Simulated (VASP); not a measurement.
# CaAg2Ge2 (I4/mmm) in VASP: single point with r2SCAN

Aim: the single point of CaAg2Ge2 with r2SCAN.

All numbers are computed with VASP 6.6.1; they aren't measurements. Logs are shortened: lines on timing, memory, paths and dates and some standing lists are left out, and cuts for length are marked.

## Step 1: The cell of the first run

The structure is tetragonal, space group I4/mmm (No. 139). Conventional cell: a = 4.328 Å, b = 4.328 Å, c = 10.926 Å, α = 90.00°, β = 90.00°, γ = 90.00°. Within 3.5 Å of Ag (site symmetry -4m2) lie 4 Ge at 2.64 Å and 4 Ag at 3.06 Å and 4 Ca at 3.48 Å. Within 3.3 Å of Ge (site symmetry 4mm) lie 1 Ge at 2.43 Å and 4 Ag at 2.64 Å and 4 Ca at 3.29 Å. Within 4.4 Å of Ca (site symmetry 4/mmm) lie 10 Ge at 3.29 to 4.25 Å and 8 Ag at 3.48 Å and 4 Ca at 4.33 Å.

## Step 2: Single point, r2SCAN

POSCAR

```
CaAg2Ge2
1.0
    0.0000000000      4.3282660000      0.0000000000
    4.3282660000      0.0000000000      0.0000000000
    2.1641330000      2.1641330000     -5.4628120000
Ag Ge Ca
2 2 1
Direct
    0.7500000000      0.2500000000      0.5000000000
    0.2500000000      0.7500000000      0.5000000000
    0.3890000000      0.3890000000      0.2220000000
    0.6110000000      0.6110000000      0.7780000000
    0.0000000000      0.0000000000      0.0000000000
```

INCAR.step1

```
  ALGO = Normal
  EDIFF = 1E-4
  ENCUT = 520
  GGA = PE
  ISMEAR = -1
  LASPH = True
  LCHARG = False
  LREAL = False
  LWAVE = True
  NBANDS = 38
  NELM = 100
  PREC = Accurate
  SIGMA = 0.1
```

INCAR.step2

```
  ALGO = Normal
  EDIFF = 1E-7
  ENCUT = 520
  ISIF = 2
  ISMEAR = -1
  ISTART = 1
  LASPH = True
  LCHARG = False
  LMIXTAU = True
  LREAL = False
  LWAVE = False
  METAGGA = R2SCAN
  NBANDS = 38
  NELM = 100
  PREC = Accurate
  SIGMA = 0.1
```

KPOINTS

```
k-points
0
Gamma
  8 8 8
```

Potentials or basis: VASP PAW PBE potentials, release 64 (Ag, Ge_d, Ca_sv).

The run is started by

```sh
$ cat potpaw_PBE.64/Ag/POTCAR potpaw_PBE.64/Ge_d/POTCAR potpaw_PBE.64/Ca_sv/POTCAR > POTCAR
$ cp INCAR.step1 INCAR
$ mpirun -np 1 vasp_std > vasp.out
$ cp INCAR.step2 INCAR
$ mpirun -np 1 vasp_std > vasp.out
```

OUTCAR:

```text
EDIFF = 1E-7
   ENCUT = 520
   ISIF = 2
   ISMEAR = -1
   ISTART = 1
   LASPH = True
   LREAL = False
   METAGGA = R2SCAN
   NELM = 100
   PREC = Accurate

 ion  position               nearest neighbor table
   1  0.750  0.250  0.500-   3 2.64   4 2.64   3 2.64   4 2.64   2 3.06   2 3.06   2 3.06   2 3.06

   2  0.250  0.750  0.500-   3 2.64   4 2.64   3 2.64   4 2.64   1 3.06   1 3.06   1 3.06   1 3.06

   3  0.389  0.389  0.222-   4 2.43   2 2.64   1 2.64   2 2.64   1 2.64
   4  0.611  0.611  0.778-   3 2.43   2 2.64   1 2.64   1 2.64   2 2.64
   5  0.000  0.000  0.000-

  LATTYP: Found a body centered tetragonal cell.
 ALAT       =     4.3282660000
 C/A-ratio  =     2.5242496649

  Lattice vectors:

 A1 = (  -2.1641330000,   2.1641330000,   5.4628120000)
 A2 = (   2.1641330000,  -2.1641330000,   5.4628120000)
 A3 = (   2.1641330000,   2.1641330000,  -5.4628120000)

Analysis of symmetry for initial positions (statically):
=====================================================================
 Subroutine PRICEL returns:
 Original cell was already a primitive cell.

 Routine SETGRP: Setting up the symmetry group for a
 body centered tetragonal supercell.

 Subroutine GETGRP returns: Found 16 space group operations
 (whereof 16 operations were pure point group operations)
 out of a pool of 16 trial point group operations.

The static configuration has the point symmetry D_4h.

Analysis of symmetry for dynamics (positions and initial velocities):
=====================================================================
 Subroutine PRICEL returns:
 Original cell was already a primitive cell.

 Routine SETGRP: Setting up the symmetry group for a
 body centered tetragonal supercell.

 Subroutine GETGRP returns: Found 16 space group operations
 (whereof 16 operations were pure point group operations)
 out of a pool of 16 trial point group operations.

The dynamic configuration has the point symmetry D_4h.

 Subroutine INISYM returns: Found 16 space group operations
 (whereof 16 operations are pure point group operations),
 and found     1 'primitive' translations

----------------------------------------------------------------------------------------

                                     Primitive cell

  volume of cell :     102.3397

  direct lattice vectors                    reciprocal lattice vectors
     0.000000000  4.328266000  0.000000000     0.000000000  0.231039405  0.091527953
     4.328266000  0.000000000  0.000000000     0.231039405  0.000000000  0.091527953
     2.164133000  2.164133000 -5.462812000     0.000000000  0.000000000 -0.183055906

  length of vectors
     4.328266000  4.328266000  6.261729652     0.248508697  0.248508697  0.183055906

  position of ions in fractional coordinates (direct lattice)
     0.750000000  0.250000000  0.500000000
     0.250000000  0.750000000  0.500000000
     0.389000000  0.389000000  0.222000000
     0.611000000  0.611000000  0.778000000
     0.000000000  0.000000000  0.000000000

  ion indices of the primitive-cell ions
   primitive index   ion index
                 1           1
                 2           2
                 3           3
                 4           4
                 5           5

----------------------------------------------------------------------------------------

 KPOINTS: k-points

Automatic generation of k-mesh.
 Grid dimensions read from file:
 generate k-points for:    8    8    8

 Generating k-lattice:

  Cartesian coordinates                     Fractional coordinates (reciprocal lattice)
     0.000000000  0.028879926  0.011440994     0.125000000  0.000000000  0.000000000
     0.028879926  0.000000000  0.011440994     0.000000000  0.125000000  0.000000000
     0.000000000  0.000000000 -0.022881988     0.000000000  0.000000000  0.125000000

  Length of vectors
     0.031063587  0.031063587  0.022881988

  Shift w.r.t. Gamma in fractional coordinates (k-lattice)
     0.000000000  0.000000000  0.000000000

 Subroutine IBZKPT returns following result:
 ===========================================

 Found     59 irreducible k-points:

 Following reciprocal coordinates:
            Coordinates               Weight
  0.000000  0.000000  0.000000      1.000000
  0.125000  0.000000  0.000000      8.000000
  0.250000  0.000000  0.000000      8.000000
  0.375000  0.000000  0.000000      8.000000
  0.500000  0.000000  0.000000      4.000000
  0.125000  0.125000  0.000000      8.000000
[... 16 lines left out ...]
  0.250000  0.000000  0.125000      4.000000
  0.375000  0.000000  0.125000      8.000000
 [... further k-points ...]
   k-points           NKPTS =     59   k-points in BZ     NKDIM =     59   number of bands    NBANDS=     38
   number of dos      NEDOS =    301   number of ions     NIONS =      5
   total plane-waves  NPLWV =  49152
   dimension x,y,z NGX =    32 NGY =   32 NGZ =   48
   dimension x,y,z NGXF=    64 NGYF=   64 NGZF=   96
   ions per type =               2   2   1
   NGX,Y,Z   is equivalent  to a cutoff of  12.29, 12.29, 12.74 a.u.
   NGXF,Y,Z  is equivalent  to a cutoff of  24.58, 24.58, 25.49 a.u.
 SYSTEM =  unknown system
   PREC   = accura    normal or accurate (medium, high low for compatibility)
   ISTART =      1    job   : 0-new  1-cont  2-samecut
   ICHARG =      0    charge: 1-file 2-atom 10-const
   ISPIN  =      1    spin polarized calculation?
   LNONCOLLINEAR =      F non collinear calculations
   LSORBIT =      F    spin-orbit coupling
   LASPH  =      T    aspherical Exc in radial PAW
   ENCUT  =  520.0 eV  38.22 Ry    6.18 a.u.   8.05  8.05 11.64*2*pi/ulx,y,z
   NELM   =    100;   NELMIN=  2; NELMDL=  0     # of ELM steps
   EDIFF  = 0.1E-06   stopping-criterion for ELM
   LREAL  =      F    real-space projection
   EDIFFG = 0.1E-05   stopping-criterion for IOM
   NSW    =      0    number of steps for IOM
   IBRION =     -1    ionic relax: 0-MD 1-quasi-New 2-CG
   NFREE  =      0    steps in history (QN), initial steepest desc. (CG)
   ISIF   =      2    stress and relaxation
   ISYM   =      2    0-nonsym 1-usesym 2-fastsym
   POTIM  = 0.5000    time-step for ionic-motion
   TEBEG  =    0.0;   TEEND  =   0.0 temperature during run
   PSTRESS=    0.0 pullay stress
   NELECT =      60.0000    total number of electrons
   NUPDOWN=      -1.0000    fix difference up-down
   EMIN   =  10.00;   EMAX   =-10.00  energy-range for DOS
   EFERMI =   0.00;   METHOD = LEGACY
   ISMEAR =    -1;   SIGMA  =   0.10  broadening in eV -4-tet -1-fermi 0-gaus
   EFERMI_NEDOS =   21; number of points for ismear=-14 and -15
   IALGO  =     38    algorithm
   IMIX   =      4    mixing-type and parameters
     AMIX     =   0.40;   BMIX     =  1.00
     AMIX_MAG =   1.60;   BMIX_MAG =  1.00
  volume/ion in A,a.u.               =      20.47       138.12
  Fermi-wavevector in a.u.,A,eV,Ry     =   1.370179  2.589262 25.543436  1.877390
  Thomas-Fermi vector in A             =   2.495988
   LORBIT       =      0    0 simple, 1 ext, 2 COOP (PROOUT), +10 PAW based schemes
   METAGGA = R2SCAN    functional components
   LHFCALC =     F    Hartree Fock is set to
   AEXX    =    0.0000 exact exchange contribution
   IVDW    =     0    specifies the selected vdW correction
   LEPSILON=     F    determine dielectric tensor
   LRPA    =     F    only Hartree local field effects (RPA)
 non-spin polarized calculation
  energy-cutoff  :      520.00
  volume of cell :      102.34
 maximum number of plane-waves:      2788
   NGX = 17   NGY = 17   NGZ = 23

 number of electron      59.9999961 magnetization

 Free energy of the ion-electron system (eV)
  ---------------------------------------------------
  ext. energy  EPLUGINS =         0.00000000
  ---------------------------------------------------
  free energy    TOTEN  =       -79.13559742 eV

  energy without entropy =      -79.08665045  energy(sigma->0) =      -79.11112393

 E-fermi :   6.0431     XC(G=0): -11.5850

 val. band max:        6.0243666229   @ k =   0.1250   0.1250   0.0000
 cond. band min:       6.1379265343   @ k =  -0.1250  -0.3750   0.1250
 fundamental gap:      0.1135599114
 Fermi energy:         6.0430730715

 k-point     1 :       0.0000    0.0000    0.0000
  band No.  band energies     occupation
      1     -36.9338      2.00000
      2     -19.0611      2.00000
      3     -18.9660      2.00000
      4     -18.9660      2.00000
      5     -18.8960      2.00000
      6     -18.8889      2.00000
[... 30 lines left out ...]
     37      10.4388      0.00000
     38      11.2585      0.00000

 k-point     2 :       0.1250    0.0000    0.0000
  band No.  band energies     occupation
      1     -36.9336      2.00000
      2     -19.0610      2.00000
      3     -18.9661      2.00000
      4     -18.9659      2.00000
      5     -18.8959      2.00000
      6     -18.8893      2.00000
[... 30 lines left out ...]
     37      10.5305      0.00000
     38      11.1611      0.00000

 k-point     3 :       0.2500    0.0000    0.0000
  band No.  band energies     occupation
      1     -36.9332      2.00000
      2     -19.0609      2.00000
      3     -18.9664      2.00000
      4     -18.9658      2.00000
      5     -18.8956      2.00000
      6     -18.8904      2.00000
[... 30 lines left out ...]
     37      10.8705      0.00000
     38      11.1931      0.00000

 k-point     4 :       0.3750    0.0000    0.0000
  band No.  band energies     occupation
      1     -36.9328      2.00000
      2     -19.0607      2.00000
      3     -18.9666      2.00000
      4     -18.9656      2.00000
      5     -18.8953      2.00000
      6     -18.8913      2.00000
[... 30 lines left out ...]
     37      10.9782      0.00000
     38      11.3681      0.00000
[... 703 lines left out ...]
      4     -18.9661      2.00000
      5     -18.8963      2.00000
      6     -18.8887      2.00000
[... 30 lines left out ...]
     37      10.5444      0.00000
     38      11.1821      0.00000

 k-point    23 :       0.2500    0.0000    0.1250
  band No.  band energies     occupation
      1     -36.9332      2.00000
      2     -19.0608      2.00000
      3     -18.9663      2.00000
      4     -18.9657      2.00000
      5     -18.8954      2.00000
      6     -18.8905      2.00000
[... 30 lines left out ...]
     37      11.0224      0.00000
     38      11.2610      0.00000

 k-point    24 :       0.3750    0.0000    0.1250
  band No.  band energies     occupation
      1     -36.9328      2.00000
      2     -19.0607      2.00000
      3     -18.9665      2.00000
      4     -18.9655      2.00000
      5     -18.8951      2.00000
      6     -18.8915      2.00000
[... 30 lines left out ...]
     37      11.1841      0.00000
     38      11.5604      0.00000

 [... further k-points ...]

------------------------ aborting loop because EDIFF is reached ----------------------------------------

  FORCE on cell =-STRESS in cart. coord.  units (eV):
  Direction    XX          YY          ZZ          XY          YZ          ZX
  --------------------------------------------------------------------------------------
  -------------------------------------------------------------------------------------
  Total       -0.0699084     -0.0699084     -0.4922029      0.0000000      0.0000000      0.0000000
  in kB       -1.0944504     -1.0944504     -7.7056734      0.0000000      0.0000000      0.0000000
  external PRESSURE =      -3.2981914 kB  Pullay stress =       0.0000000 kB

 VOLUME and BASIS-vectors are now :
 -----------------------------------------------------------------------------
  energy-cutoff  :      520.00
  volume of cell :      102.34
      direct lattice vectors                 reciprocal lattice vectors
     0.000000000  4.328266000  0.000000000     0.000000000  0.231039405  0.091527953
     4.328266000  0.000000000  0.000000000     0.231039405  0.000000000  0.091527953
     2.164133000  2.164133000 -5.462812000     0.000000000  0.000000000 -0.183055906

 POSITION                                       TOTAL-FORCE (eV/Angst)
 -----------------------------------------------------------------------------------
      2.16413      4.32827     -2.73141        -0.000000      0.000000     -0.000000
      4.32827      2.16413     -2.73141         0.000000     -0.000000      0.000000
      2.16413      2.16413     -1.21274        -0.000000     -0.000000      0.207442
      4.32827      4.32827     -4.25007         0.000000      0.000000     -0.207442
      0.00000      0.00000      0.00000        -0.000000      0.000000      0.000000
 -----------------------------------------------------------------------------------
    total drift:                                0.000000     -0.000000      0.000000

  FREE ENERGIE OF THE ION-ELECTRON SYSTEM (eV)
  ---------------------------------------------------
  free  energy   TOTEN  =       -79.1355974213 eV

  energy  without entropy=      -79.0866504471  energy(sigma->0) =      -79.11112393
```

It took 4.7 min on 1 thread of Intel Xeon 6975P-C (Granite Rapids), shared host; peak memory 0.38 GiB.

Results:

| Property | Result |
| --- | --- |
| Free energy | -79.1356 eV |
| Pressure | -0.3 GPa |
| Largest force | 0.207 eV/Å |
| Band gap on the k mesh | zero (bands 30 and 31 overlap by 3.00 eV) |

Forces in eV/Å, atoms in the order of the input:
```
Ag   0.000  0.000  0.000
Ag   0.000  0.000  0.000
Ge   0.000  0.000  0.207
Ge   0.000  0.000 -0.207
Ca   0.000  0.000  0.000
```

Stress tensor (GPa, compression positive):
```
-0.11  0.00  0.00
 0.00 -0.11  0.00
 0.00  0.00 -0.77
```

Levels at points of the mesh, in eV from the Fermi level:
| k point | band 27 | band 28 | band 29 | band 30 | band 31 | band 32 | band 33 | band 34 |
| --- | --- | --- | --- | --- | --- | --- | --- | --- |
| (0.00, 0.00, 0.00) | -3.72 | -0.63 | -0.63 | 0.61 | 0.61 | 1.29 | 2.86 | 3.81 |
| (0.50, 0.00, 0.00) | -3.93 | -3.03 | -0.54 | 0.33 | 1.62 | 2.11 | 3.21 | 3.48 |
| (0.50, 0.50, 0.00) | -2.81 | -2.66 | -2.61 | -2.00 | -1.01 | 2.06 | 3.32 | 3.78 |
| (0.00, 0.00, 0.50) | -1.48 | -1.48 | -0.29 | 1.31 | 1.72 | 2.44 | 2.70 | 2.70 |

Caveat: the PAW data sets were made with another functional, which shifts forces and pressure a little.

The gap in the log of VASP goes by the Fermi energy; the results here count the filled bands.